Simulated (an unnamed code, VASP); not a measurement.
# Cross-check of In2O3 between VASP and the unnamed code, part 2 of 2

Wanted: the spread between two codes on one cell, functional and k mesh. The cell is taken from a series of runs on this material, whose earlier steps may have relaxed, scaled, displaced or heated it; both programs get it as it stands.

VASP 6.6.1 and the unnamed code.

So far: The starting structure; the unnamed code: single point, PBE0; VASP: single point, PBE0.

## 3. VASP: single point, PBE0 (continued)

Level of this step: PBE0; plane waves and PAW (In_d, O) (VASP).

Numbers of over 12 decimals in the logs are rounded to 6 here.

OUTCAR, selected parts (step 3):

```text
ion  position               nearest neighbor table
   1  0.357  0.357  0.357-   9 2.12   8 2.12  10 2.12   7 2.25   6 2.25   5 2.25   2 3.12   3 3.24
                             3 3.24   3 3.24   2 3.60   2 3.60   2 3.60   4 3.99   4 3.99   4 3.99
   2  0.143  0.143  0.143-  10 2.12   8 2.12   9 2.12   7 2.25   6 2.25   5 2.25   1 3.12   4 3.24
                             4 3.24   4 3.24   1 3.60   1 3.60   1 3.60   3 3.99   3 3.99   3 3.99
   3  0.643  0.643  0.643-   6 2.12   5 2.12   7 2.12   9 2.25  10 2.25   8 2.25   4 3.12   1 3.24
                             1 3.24   1 3.24   4 3.60   4 3.60   4 3.60   2 3.99   2 3.99   2 3.99
   4  0.857  0.857  0.857-   7 2.12   5 2.12   6 2.12   9 2.25  10 2.25   8 2.25   3 3.12   2 3.24
                             2 3.24   2 3.24   3 3.60   3 3.60   3 3.60   1 3.99   1 3.99   1 3.99
   5  0.546  0.954  0.250-   3 2.12   4 2.12   1 2.25   2 2.25
   6  0.250  0.546  0.954-   3 2.12   4 2.12   1 2.25   2 2.25
   7  0.954  0.250  0.546-   4 2.12   3 2.12   1 2.25   2 2.25
   8  0.454  0.046  0.750-   1 2.12   2 2.12   3 2.25   4 2.25
   9  0.750  0.454  0.046-   1 2.12   2 2.12   3 2.25   4 2.25
  10  0.046  0.750  0.454-   2 2.12   1 2.12   3 2.25   4 2.25

  LATTYP: Found a trigonal (rhomboedric) cell.
 ALAT       =     5.7817875648
 COS(alpha) =     0.5496857780

 Subroutine GETGRP returns: Found 12 space group operations
 (whereof  6 operations were pure point group operations)

The static configuration has the point symmetry S_6 .
 The point group associated with its full space group is D_3d.

 Found     32 irreducible k-points:

   k-points           NKPTS =     32   k-points in BZ     NKDIM =    216   number of bands    NBANDS=     54

   dimension x,y,z NGX =    48 NGY =   48 NGZ =   48
   dimension x,y,z NGXF=    96 NGYF=   96 NGZF=   96

   ENCUT  =  520.0 eV  38.22 Ry    6.18 a.u.  10.75 10.75 10.75*2*pi/ulx,y,z

   NELECT =      88.0000    total number of electrons

 k-points in reciprocal lattice and weights: Automatic mesh
   0.00000000  0.00000000  0.00000000       0.005
   0.16666667 -0.00000000  0.00000000       0.028
   0.33333333 -0.00000000  0.00000000       0.028
   0.50000000 -0.00000000  0.00000000       0.014
   0.16666667  0.16666667  0.00000000       0.028
   0.33333333  0.16666667 -0.00000000       0.056
   0.50000000  0.16666667  0.00000000       0.056
  -0.33333333  0.16666667 -0.00000000       0.056
  -0.16666667  0.16666667  0.00000000       0.028
[...]
-0.33333333  0.50000000  0.33333333       0.028
   0.50000000  0.50000000  0.50000000       0.005

  exchange ACFDT corr.  =         0.00000000  see jH, gK, PRB 81, 115126

 average (electrostatic) potential at core
       1 -86.4650       2 -86.4650       3 -86.4650       4 -86.4650       5 -61.0780
       6 -61.0780       7 -61.0780       8 -61.0780       9 -61.0780      10 -61.0780

 E-fermi :   4.2580

 k-point     1 :       0.0000    0.0000    0.0000
  band No.  band energies     occupation
    ...
     40       3.6067      2.00000
     41       3.8217      2.00000
     42       3.8217      2.00000
     43       4.0962      2.00000
     44       4.0962      2.00000
     45       7.5816      0.00000
     46      12.0793      0.00000
     47      13.0483      0.00000
     48      14.0601      0.00000
     49      15.9350      0.00000
    ...

 k-point     2 :       0.1667   -0.0000    0.0000
  band No.  band energies     occupation
    ...
     40       3.5963      2.00000
     41       3.8291      2.00000
     42       3.8878      2.00000
     43       3.9176      2.00000
     44       4.0335      2.00000
     45       8.4131      0.00000
     46      12.4339      0.00000
     47      12.8789      0.00000
     48      13.7449      0.00000
     49      14.9578      0.00000
    ...

 k-point     3 :       0.3333   -0.0000    0.0000
  band No.  band energies     occupation
    ...
     40       3.4849      2.00000
     41       3.4892      2.00000
     42       3.5311      2.00000
     43       3.9318      2.00000
     44       4.0783      2.00000
     45       9.9668      0.00000
     46      12.5962      0.00000
     47      12.7148      0.00000
     48      12.9751      0.00000
     49      14.4552      0.00000
    ...

  Total        1.1930979      1.1930979      0.9842544     -0.0000000     -0.0000000      0.0000000
  in kB       15.1579315     15.1579315     12.5046410     -0.0000000     -0.0000000      0.0000000
  external PRESSURE =      14.2735014 kB  Pullay stress =       0.0000000 kB

  energy-cutoff  :      520.00
  volume of cell :      126.11
      direct lattice vectors                 reciprocal lattice vectors
     2.743500000  1.583960463  4.836666667     0.182248952  0.105221482  0.068917988
    -2.743500000  1.583960463  4.836666667    -0.182248952  0.105221482  0.068917988
     0.000000000 -3.167920927  4.836666667     0.000000000 -0.210442963  0.068917988

 POSITION                                       TOTAL-FORCE (eV/Angst)
 -----------------------------------------------------------------------------------
      0.00000      0.00000      5.18720        -0.000000      0.000000     -0.042754
      0.00000      0.00000      2.06780        -0.000000     -0.000000      0.042754
      0.00000      0.00000      9.32280        -0.000000      0.000000      0.042754
      0.00000      0.00000     12.44220        -0.000000      0.000000     -0.042754
     -1.12050      1.58396      8.46417         0.067397      0.000000     -0.000000
     -0.81150     -1.76236      8.46417        -0.033699      0.058368     -0.000000
      1.93200      0.17840      8.46417        -0.033699     -0.058368     -0.000000
      1.12050     -1.58396      6.04583        -0.067397     -0.000000     -0.000000
      0.81150      1.76236      6.04583         0.033699     -0.058368     -0.000000
     -1.93200     -0.17840      6.04583         0.033699      0.058368     -0.000000
 -----------------------------------------------------------------------------------
    total drift:                               -0.000000     -0.000001      0.000001

  FREE ENERGIE OF THE ION-ELECTRON SYSTEM (eV)
  ---------------------------------------------------
  free  energy   TOTEN  =       -74.5679535682 eV

  energy  without entropy=      -74.5679535682  energy(sigma->0) =      -74.56795357

 total charge
# of ion       s       p       d       tot
------------------------------------------
    1        0.629   0.659  10.085  11.372
    2        0.629   0.659  10.085  11.372
    3        0.629   0.659  10.085  11.372
    4        0.629   0.659  10.085  11.372
    5        1.563   3.491   0.000   5.054
    6        1.563   3.491   0.000   5.054
    7        1.563   3.491   0.000   5.054
    8        1.563   3.491   0.000   5.054
    9        1.563   3.491   0.000   5.054
   10        1.563   3.491   0.000   5.054
--------------------------------------------------
tot         11.895  23.580  40.341  75.817

[... 3 further parts left out ...]
```

The run ends at a pressure of 1.43 GPa, with forces up to 0.067 eV/Å.

## 4. Side by side

Known differences besides the potentials themselves: exact exchange at q = 0 is treated differently, which shows on coarse meshes; VASP keeps PBE cores, the unnamed code makes them for the functional; the cutoff is 420 eV in the unnamed code and 520 eV in VASP; VASP takes a coarser grid for exact exchange (PRECFOCK = Fast). Total energies have different zeros and are not compared.

Compared:

```tsv
quantity	unnamed code	VASP	difference
gap on the k mesh (eV)	3.491	3.485	+0.005
```

A gap on the mesh is an upper bound, since the band edges may lie between its points.

## 5. Outcome

```json
{
  "difference in gap on the k mesh (single point, PBE0)": "0.0052 eV"
}
```

In words: The difference in gap on the k mesh is 0.0052 eV (single point, PBE0), within the 0.08 eV picked in this series as the mark of a large difference. Such differences can come from data sets, numerical settings and the points named under the comparisons, not from the functional's error against experiment.

Run times and hardware (PBE0, In2O3, 10 atoms, k-mesh 6×6×6), on shared hosts:

| program | run | cutoff | hardware | wall time |
| --- | --- | --- | --- | --- |
| VASP | SCF | 520 eV | 16 MPI ranks of AMD EPYC 9R45 (Zen 5) | not given |
| unnamed code | SCF and bands | 420 eV | 8 threads of Intel Xeon at 2.70GHz | 4.6 min |

[Lines on the potential files, build, host, timing and source positions are cut from VASP's logs without a mark.]

[Logs are printed without paths, hosts, clocks, repeated set-up lines and the standing remarks that a program may print on its own settings, such as how far it seeks lower states.]

[Hosts, paths, dates, database ids (printed as entryN), source tags and the programs' standing remarks are cut or masked in the printed files.]

[VASP runs that did not converge can be left out without a line of their own.]
